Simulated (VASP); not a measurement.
## IrO2: how cutoff and mesh change the relaxed cell

How far does the relaxed cell of IrO2 depend on cutoff and k mesh? The starting structure is a measured crystal structure from the Crystallography Open Database. The first relaxation on each setting starts from this cell expanded by 3 % in volume.

Program: VASP 6.6.1. Level of theory: Kohn-Sham DFT with plane waves and PAW; PBEsol. Results are calculated unless marked as measured.

The database entry behind the starting cell is an old determination (1926), so it need not match the best structure at ambient conditions.

### Step 1. Set-up

It takes space group P4_2/mnm (No. 136, tetragonal). The conventional cell has a = 4.499 Å, b = 4.499 Å, c = 3.146 Å, α = 90.00°, β = 90.00°, γ = 90.00°. Ir has 6 O at 1.98 Å nearest. Nearest to O lie 3 Ir at 1.98 Å. Farther neighbours and most contacts between anions are not listed.

As a file:

```xyz
6
Lattice="4.4990 0.0000 0.0000 0.0000 4.4990 0.0000 0.0000 0.0000 3.1460" Properties=species:S:1:pos:R:3 pbc="T T T"
Ir    2.2495    2.2495    1.5730
Ir    0.0000    0.0000    0.0000
O     3.6487    0.8503    1.5730
O     3.0998    3.0998    0.0000
O     0.8503    3.6487    1.5730
O     1.3992    1.3992    0.0000
```

### Step 2. Reference relaxation

This run starts from the cell of an earlier relaxation, which isn't shown; the restart sets up the plane waves anew.

INCAR reads:

```
SYSTEM = IrO2
PREC = Accurate
ENCUT = 520
EDIFF = 1E-06
NELM = 100
ISMEAR = 1
SIGMA = 0.15
LREAL = .FALSE.
ALGO = Normal
GGA = PS
NBANDS = 27
LASPH = .TRUE.
LORBIT = 11
LWAVE = .FALSE.
LCHARG = .FALSE.
KPAR = 8
IBRION = 2
NSW = 50
ISIF = 3
EDIFFG = -0.006
```

POSCAR reads:

```
IrO2
1.0
    4.4845219417      0.0000000000      0.0000000000
    0.0000000000      4.4845219417      0.0000000000
    0.0000000000      0.0000000000      3.1646677093
Ir O
2 4
Direct
    0.5000000000      0.5000000000      0.5000000000
    0.0000000000      0.0000000000      0.0000000000
    0.8088897793      0.1911102207      0.5000000000
    0.6911102207      0.6911102207      0.0000000000
    0.1911102207      0.8088897793      0.5000000000
    0.3088897793      0.3088897793      0.0000000000
```

KPOINTS reads:

```
Automatic mesh
0
Gamma
8 8 10
0 0 0
```

PAW data sets: Ir and O (PBE family, release 64).

Launch:

```sh
$ mpirun -np 8 vasp_std
```

The program printed:

```text
[banner, memory and clock lines left out]
running    8 mpi-ranks, on    1 nodes
 distrk:  each k-point on    1 cores,    8 groups
 distr:  one band on    1 cores,    1 groups

 POSCAR found type information on POSCAR IrO
 POSCAR found :  2 types and       6 ions
|                                                                             |
|           W    W    AA    RRRRR   N    N  II  N    N   GGGG   !!!           |
|           W    W   A  A   R    R  NN   N  II  NN   N  G    G  !!!           |
|           W    W  A    A  R    R  N N  N  II  N N  N  G       !!!           |
|           W WW W  AAAAAA  RRRRR   N  N N  II  N  N N  G  GGG   !            |
|           WW  WW  A    A  R   R   N   NN  II  N   NN  G    G                |
|           W    W  A    A  R    R  N    N  II  N    N   GGGG   !!!           |
|                                                                             |
|     For optimal performance we recommend to set                             |
|       NCORE = 2 up to number-of-cores-per-socket                            |
|     NCORE specifies how many cores store one orbital (NPAR=cpu/NCORE).      |
|     This setting can greatly improve the performance of VASP for DFT.       |
|     The default, NCORE=1 might be grossly inefficient on modern             |
|     multi-core architectures or massively parallel machines. Do your        |
|     Unfortunately you need to use the default for GW and RPA                |
|     calculations (for HF NCORE is supported but not extensively tested      |
|     yet).                                                                   |
|                                                                             |

|                                                                             |
|               ----> ADVICE to this user running VASP <----                  |
|                                                                             |
|     You enforced a specific xc type in the INCAR file but a different       |
|     [... a line on the potential file left out ...]
|     I HOPE YOU KNOW WHAT YOU ARE DOING!                                     |
|                                                                             |

 LDA part: xc-table for (Slater+PW92), standard interpolation
 POSCAR, INCAR and KPOINTS ok, starting setup
 FFT: planning ... GRIDC
 FFT: planning ... GRID_SOFT
 FFT: planning ... GRID
 WAVECAR not read
 entering main loop
       N       E                     dE             d eps       ncg     rms          rms(c)
DAV:   1     0.457462660157E+03    0.45746E+03   -0.21366E+04  4860   0.155E+03
DAV:   2    -0.769997187494E+00   -0.45823E+03   -0.44247E+03  4917   0.443E+02
DAV:   3    -0.509456935324E+02   -0.50176E+02   -0.48383E+02  6513   0.149E+02
DAV:   4    -0.528296710583E+02   -0.18840E+01   -0.18689E+01  5758   0.284E+01
DAV:   5    -0.528728113725E+02   -0.43140E-01   -0.43111E-01  6226   0.452E+00    0.488E+01
DAV:   6    -0.462921413200E+02    0.65807E+01   -0.33258E+01  7238   0.563E+01    0.213E+01
DAV:   7    -0.456959857473E+02    0.59616E+00   -0.45172E+00  7316   0.269E+01    0.149E+01
DAV:   8    -0.455636884794E+02    0.13230E+00   -0.53660E-01  7410   0.869E+00    0.691E-01
DAV:   9    -0.455592848503E+02    0.44036E-02   -0.34033E-02  5162   0.134E+00    0.410E-01
DAV:  10    -0.455571020737E+02    0.21828E-02   -0.10091E-02  6152   0.107E+00    0.334E-01
DAV:  11    -0.455569505466E+02    0.15153E-03   -0.99878E-04  6679   0.258E-01    0.701E-02
DAV:  12    -0.455569456293E+02    0.49174E-05   -0.89063E-05  5606   0.766E-02    0.825E-03
DAV:  13    -0.455569452054E+02    0.42388E-06   -0.62377E-06  5980   0.310E-02
   1 F= -.45556945E+02 E0= -.45557679E+02  d E =-.455569E+02
 curvature:   0.00 expect dE= 0.000E+00 dE for cont linesearch  0.000E+00
 trial: gam= 0.00000 g(F)=  0.936E-06 g(S)=  0.667E-05 ort = 0.000E+00 (trialstep = 0.100E+01)
 search vector abs. value=  0.761E-05
 reached required accuracy - stopping structural energy minimisation
```

The job ended after 44 s (8 MPI ranks of AMD EPYC 7R43, shared host; peak memory 1.9 GiB; 5.6 min of CPU time).

The logs omit lines about the potential files and the build; timing stands in the text.

OUTCAR, selected parts (step 2):

```text
ion  position               nearest neighbor table
   1  0.500  0.500  0.500-   3 1.96   5 1.96   4 1.99   6 1.99   4 1.99   6 1.99
   2  0.000  0.000  0.000-   4 1.96   6 1.96   5 1.99   3 1.99   3 1.99   5 1.99
   3  0.809  0.191  0.500-   1 1.96   2 1.99   2 1.99
   4  0.691  0.691  0.000-   2 1.96   1 1.99   1 1.99
   5  0.191  0.809  0.500-   1 1.96   2 1.99   2 1.99
   6  0.309  0.309  0.000-   2 1.96   1 1.99   1 1.99

  LATTYP: Found a simple tetragonal cell.
 ALAT       =     4.4845219417
 C/A-ratio  =     0.7056867489

 Subroutine GETGRP returns: Found 16 space group operations
 (whereof  8 operations were pure point group operations)

The static configuration has the point symmetry D_2h.
 The point group associated with its full space group is D_4h.

 Found     90 irreducible k-points:

   k-points           NKPTS =     90   k-points in BZ     NKDIM =     90   number of bands    NBANDS=     27

   dimension x,y,z NGX =    36 NGY =   36 NGZ =   24
   dimension x,y,z NGXF=    72 NGYF=   72 NGZF=   48

   ENCUT  =  520.0 eV  38.22 Ry    6.18 a.u.   8.34  8.34  5.88*2*pi/ulx,y,z

   NELECT =      42.0000    total number of electrons

 k-points in reciprocal lattice and weights: Automatic mesh
   0.00000000  0.00000000  0.00000000       0.002
   0.12500000  0.00000000  0.00000000       0.006
   0.25000000  0.00000000  0.00000000       0.006
   0.37500000  0.00000000  0.00000000       0.006
   0.50000000  0.00000000  0.00000000       0.003
   0.12500000  0.12500000  0.00000000       0.006
   0.25000000  0.12500000  0.00000000       0.013
   0.37500000  0.12500000  0.00000000       0.013
   0.50000000  0.12500000  0.00000000       0.006
[...]
0.50000000  0.37500000  0.50000000       0.006
   0.50000000  0.50000000  0.50000000       0.002

 average (electrostatic) potential at core
       1 -53.2873       2 -53.2873       3 -70.5268       4 -70.5268       5 -70.5268
       6 -70.5268

 E-fermi :   6.1705

 k-point     1 :       0.0000    0.0000    0.0000
  band No.  band energies     occupation
    ...
     17       3.6747      2.00000
     18       3.6747      2.00000
     19       3.7764      2.00000
     20       3.8410      2.00000
     21       3.9349      2.00000
     22       6.9013     -0.00000
     23       7.4272     -0.00000
     24      10.2938      0.00000
     25      10.3423      0.00000
     26      10.3423      0.00000
    ...

 k-point     2 :       0.1250    0.0000    0.0000
  band No.  band energies     occupation
    ...
     17       3.7670      2.00000
     18       3.8240      2.00000
     19       3.9805      2.00000
     20       4.1258      2.00000
     21       4.1690      2.00000
     22       7.1629     -0.00000
     23       7.3143     -0.00000
     24      10.2452      0.00000
     25      10.2711      0.00000
     26      10.5797      0.00000
    ...

 k-point     3 :       0.2500    0.0000    0.0000
  band No.  band energies     occupation
    ...
     17       4.0614      2.00000
     18       4.1859      2.00000
     19       4.4327      2.00000
     20       4.4646      2.00000
     21       4.6654      2.00000
     22       6.9240     -0.00000
     23       7.9162     -0.00000
     24      10.0127      0.00000
     25      10.0846      0.00000
     26      11.2491      0.00000
    ...

  Total       -0.0165718     -0.0165718     -0.0167544      0.0000000      0.0000000      0.0000000
  in kB       -0.4171756     -0.4171756     -0.4217735      0.0000000      0.0000000      0.0000000
  external PRESSURE =      -0.4187083 kB  Pullay stress =       0.0000000 kB

  energy-cutoff  :      520.00
  volume of cell :       63.64
      direct lattice vectors                 reciprocal lattice vectors
     4.484521942  0.000000000  0.000000000     0.222989209  0.000000000  0.000000000
     0.000000000  4.484521942  0.000000000     0.000000000  0.222989209  0.000000000
     0.000000000  0.000000000  3.164667709     0.000000000  0.000000000  0.315988942

 POSITION                                       TOTAL-FORCE (eV/Angst)
 -----------------------------------------------------------------------------------
      2.24226      2.24226      1.58233        -0.000000     -0.000000     -0.000000
      0.00000      0.00000      0.00000        -0.000000     -0.000000     -0.000000
      3.62748      0.85704      1.58233        -0.001557      0.001557      0.000000
      3.09930      3.09930      0.00000         0.001557      0.001557      0.000000
      0.85704      3.62748      1.58233         0.001557     -0.001557     -0.000000
      1.38522      1.38522      0.00000        -0.001557     -0.001557     -0.000000
 -----------------------------------------------------------------------------------
    total drift:                                0.000000     -0.000000      0.000000

  FREE ENERGIE OF THE ION-ELECTRON SYSTEM (eV)
  ---------------------------------------------------
  free  energy   TOTEN  =       -45.5569452054 eV

  energy  without entropy=      -45.5591458813  energy(sigma->0) =      -45.55767876

 reached required accuracy - stopping structural energy minimisation

 total charge
# of ion       s       p       d       tot
------------------------------------------
    1        0.631   0.844   6.896   8.370
    2        0.631   0.844   6.896   8.370
    3        1.548   3.443   0.000   4.991
    4        1.548   3.443   0.000   4.991
    5        1.548   3.443   0.000   4.991
    6        1.548   3.443   0.000   4.991
--------------------------------------------------
tot          7.453  15.458  13.791  36.703

[... 3 further parts left out ...]
```

CONTCAR:

```
IrO2
   1.00000000000000
     4.4845219416999997    0.0000000000000000    0.0000000000000000
     0.0000000000000000    4.4845219416999997    0.0000000000000000
     0.0000000000000000    0.0000000000000000    3.1646677093000002
  Ir              O
     2     4
Direct
     0.5000000000000000    0.5000000000000000    0.5000000000000000
     0.0000000000000000    0.0000000000000000    0.0000000000000000
     0.8088897793000029    0.1911102206999971    0.5000000000000000
     0.6911102206999971    0.6911102206999971    0.0000000000000000
     0.1911102206999971    0.8088897793000029    0.5000000000000000
     0.3088897793000029    0.3088897793000029    0.0000000000000000
```

This run has no spin polarisation, although Ir can carry a moment. The PAW data sets were made with PBE, which is usual practice but a small mismatch for other functionals. The run keeps the 16 symmetry operations of its start, so it cannot find a distortion of lower symmetry.

The reference relaxation ends at 10.607 Å³ an atom.

### Step 3. Relaxation with a cutoff of 400 eV

Against step 2 the input has ENCUT = 400. This run starts from the cell of an earlier relaxation, which isn't shown; the restart sets up the plane waves anew.

INCAR: that of step 2 with these lines changed.

```diff
@@ -2,3 +2,3 @@
 PREC = Accurate
-ENCUT = 520
+ENCUT = 400
 EDIFF = 1E-06
```

POSCAR reads:

```
IrO2
1.0
    4.4572924922      0.0000000000      0.0000000000
    0.0000000000      4.4572924922      0.0000000000
    0.0000000000      0.0000000000      3.1549074762
Ir O
2 4
Direct
    0.5000000000      0.5000000000      0.5000000000
    0.0000000000      0.0000000000      0.0000000000
    0.8090283451      0.1909716549      0.5000000000
    0.6909716549      0.6909716549      0.0000000000
    0.1909716549      0.8090283451      0.5000000000
    0.3090283451      0.3090283451      0.0000000000
```

KPOINTS is that of step 2.

Launch:

```sh
$ mpirun -np 8 vasp_std
```

The program printed:

```text
[banner, memory and clock lines left out]
running    8 mpi-ranks, on    1 nodes
[...]
[... a notice as in an earlier step ...]

 [... a notice as in an earlier step ...]

 LDA part: xc-table for (Slater+PW92), standard interpolation
 POSCAR, INCAR and KPOINTS ok, starting setup
[...]
entering main loop
       N       E                     dE             d eps       ncg     rms          rms(c)
DAV:   1     0.382569248308E+03    0.38257E+03   -0.18528E+04  4908   0.126E+03
DAV:   2    -0.128248996880E+02   -0.39539E+03   -0.38033E+03  5048   0.402E+02
DAV:   3    -0.515454203713E+02   -0.38721E+02   -0.37528E+02  6191   0.130E+02
DAV:   4    -0.527361751115E+02   -0.11908E+01   -0.11824E+01  5781   0.233E+01
[...]
DAV:  11    -0.456018468454E+02    0.15387E-03   -0.98375E-04  6676   0.249E-01    0.691E-02
DAV:  12    -0.456018403959E+02    0.64495E-05   -0.93733E-05  5636   0.750E-02    0.838E-03
DAV:  13    -0.456018401327E+02    0.26325E-06   -0.59837E-06  5688   0.291E-02
   1 F= -.45601840E+02 E0= -.45602548E+02  d E =-.456018E+02
[... from here on, the cycles between the ionic steps are left out ...]
   2 F= -.45593436E+02 E0= -.45594115E+02  d E =0.840420E-02
   3 F= -.45603738E+02 E0= -.45604437E+02  d E =-.189754E-02
   4 F= -.45603898E+02 E0= -.45604611E+02  d E =-.159932E-03
   5 F= -.45603958E+02 E0= -.45604667E+02  d E =-.220750E-03
   6 F= -.45604028E+02 E0= -.45604739E+02  d E =-.696938E-04
   7 F= -.45604030E+02 E0= -.45604740E+02  d E =-.712100E-04
[...]
reached required accuracy - stopping structural energy minimisation
```

It took 1.8 min on 8 MPI ranks; peak memory 1.8 GiB.

Parts of OUTCAR (step 3):

```text
  Total        0.0023617      0.0023617      0.0200629     -0.0000000      0.0000000      0.0000000
  in kB        0.0606928      0.0606928      0.5155874     -0.0000000      0.0000000      0.0000000
  external PRESSURE =       0.2123243 kB  Pullay stress =       0.0000000 kB

 POSITION                                       TOTAL-FORCE (eV/Angst)
 -----------------------------------------------------------------------------------
      2.22249      2.22249      1.57774        -0.000000      0.000000     -0.000000
      0.00000      0.00000      0.00000        -0.000000      0.000000     -0.000000
      3.59706      0.84791      1.57774        -0.000774      0.000774     -0.000000
      3.07040      3.07040      0.00000         0.000774      0.000774     -0.000000
      0.84791      3.59706      1.57774         0.000774     -0.000774      0.000000
      1.37457      1.37457      0.00000        -0.000774     -0.000774      0.000000
 -----------------------------------------------------------------------------------
    total drift:                                0.000000      0.000000      0.000000

  FREE ENERGIE OF THE ION-ELECTRON SYSTEM (eV)
  ---------------------------------------------------
  free  energy   TOTEN  =       -45.6040296376 eV

  energy  without entropy=      -45.6061612160  energy(sigma->0) =      -45.60474016

[... 2 parts as in an earlier step ...]

[... 2 further parts left out ...]
[key lines of the parts left out:]
E-fermi :   6.4764
```

With a cutoff of 400 eV the cell ends at 10.391 Å³ an atom, -2.04 % from the reference.

### Step 4. Relaxation with a 4×4×5 mesh

Against step 2 the input has a 4×4×5 mesh. This run starts from the cell of an earlier relaxation, which isn't shown; the restart sets up the plane waves anew.

INCAR: that of step 3 with these lines changed.

```diff
@@ -2,3 +2,3 @@
 PREC = Accurate
-ENCUT = 400
+ENCUT = 520
 EDIFF = 1E-06
```

POSCAR reads:

```
IrO2
1.0
    4.4819345151      0.0000000000      0.0000000000
    0.0000000000      4.4819345151      0.0000000000
    0.0000000000      0.0000000000      3.1676916041
Ir O
2 4
Direct
    0.5000000000      0.5000000000      0.5000000000
    0.0000000000      0.0000000000      0.0000000000
    0.8094891247      0.1905108753      0.5000000000
    0.6905108753      0.6905108753      0.0000000000
    0.1905108753      0.8094891247      0.5000000000
    0.3094891247      0.3094891247      0.0000000000
```

KPOINTS reads:

```
Automatic mesh
0
Gamma
4 4 5
0 0 0
```

Launch:

```sh
$ mpirun -np 8 vasp_std
```

The program printed:

```text
[... set-up lines as in an earlier step ...]
 entering main loop
       N       E                     dE             d eps       ncg     rms          rms(c)
DAV:   1     0.443005997851E+03    0.44301E+03   -0.21206E+04   980   0.155E+03
DAV:   2    -0.282787525554E+01   -0.44583E+03   -0.42992E+03   993   0.436E+02
DAV:   3    -0.511501021941E+02   -0.48322E+02   -0.46730E+02  1276   0.147E+02
DAV:   4    -0.528192894838E+02   -0.16692E+01   -0.16548E+01  1135   0.276E+01
[...]
DAV:  11    -0.455686878351E+02    0.14299E-03   -0.90513E-04  1411   0.263E-01    0.676E-02
DAV:  12    -0.455686817466E+02    0.60885E-05   -0.87025E-05  1119   0.728E-02    0.886E-03
DAV:  13    -0.455686815565E+02    0.19003E-06   -0.46148E-06  1085   0.243E-02
   1 F= -.45568682E+02 E0= -.45568028E+02  d E =-.455687E+02
[...]
reached required accuracy - stopping structural energy minimisation
```

Run time: 16 s. Hardware: 8 MPI ranks; peak memory 1.3 GiB; 2.1 min of CPU time.

OUTCAR, selected parts (step 4):

```text
  Total       -0.0241147     -0.0241147      0.0231532      0.0000000      0.0000000      0.0000000
  in kB       -0.6071813     -0.6071813      0.5829721      0.0000000      0.0000000      0.0000000
  external PRESSURE =      -0.2104635 kB  Pullay stress =       0.0000000 kB

 POSITION                                       TOTAL-FORCE (eV/Angst)
 -----------------------------------------------------------------------------------
      2.24097      2.24097      1.58385        -0.000000      0.000000      0.000000
      0.00000      0.00000      0.00000        -0.000000      0.000000      0.000000
      3.62808      0.85386      1.58385        -0.003311      0.003311      0.000000
      3.09482      3.09482      0.00000         0.003311      0.003311      0.000000
      0.85386      3.62808      1.58385         0.003311     -0.003311      0.000000
      1.38711      1.38711      0.00000        -0.003311     -0.003311      0.000000
 -----------------------------------------------------------------------------------
    total drift:                                0.000000      0.000000     -0.000000

  FREE ENERGIE OF THE ION-ELECTRON SYSTEM (eV)
  ---------------------------------------------------
  free  energy   TOTEN  =       -45.5686815565 eV

  energy  without entropy=      -45.5667206716  energy(sigma->0) =      -45.56802793

[... 1 part as in an earlier step ...]

[... 3 further parts left out ...]
[key lines of the parts left out:]
E-fermi :   6.1819
```

With a 4×4×5 mesh the cell ends at 10.605 Å³ an atom, -0.02 % from the reference.

(Part 1 of 2 ends here.)

[Lines on the potential files, build, host, timing and source positions are cut from VASP's logs without a mark.]

[Logs are printed without paths, hosts, clocks, repeated set-up lines and the standing remarks that a program may print on its own settings, such as how far it seeks lower states.]

[Hosts, paths, dates, database ids (printed as entryN), source tags and the programs' standing remarks are cut or masked in the printed files.]
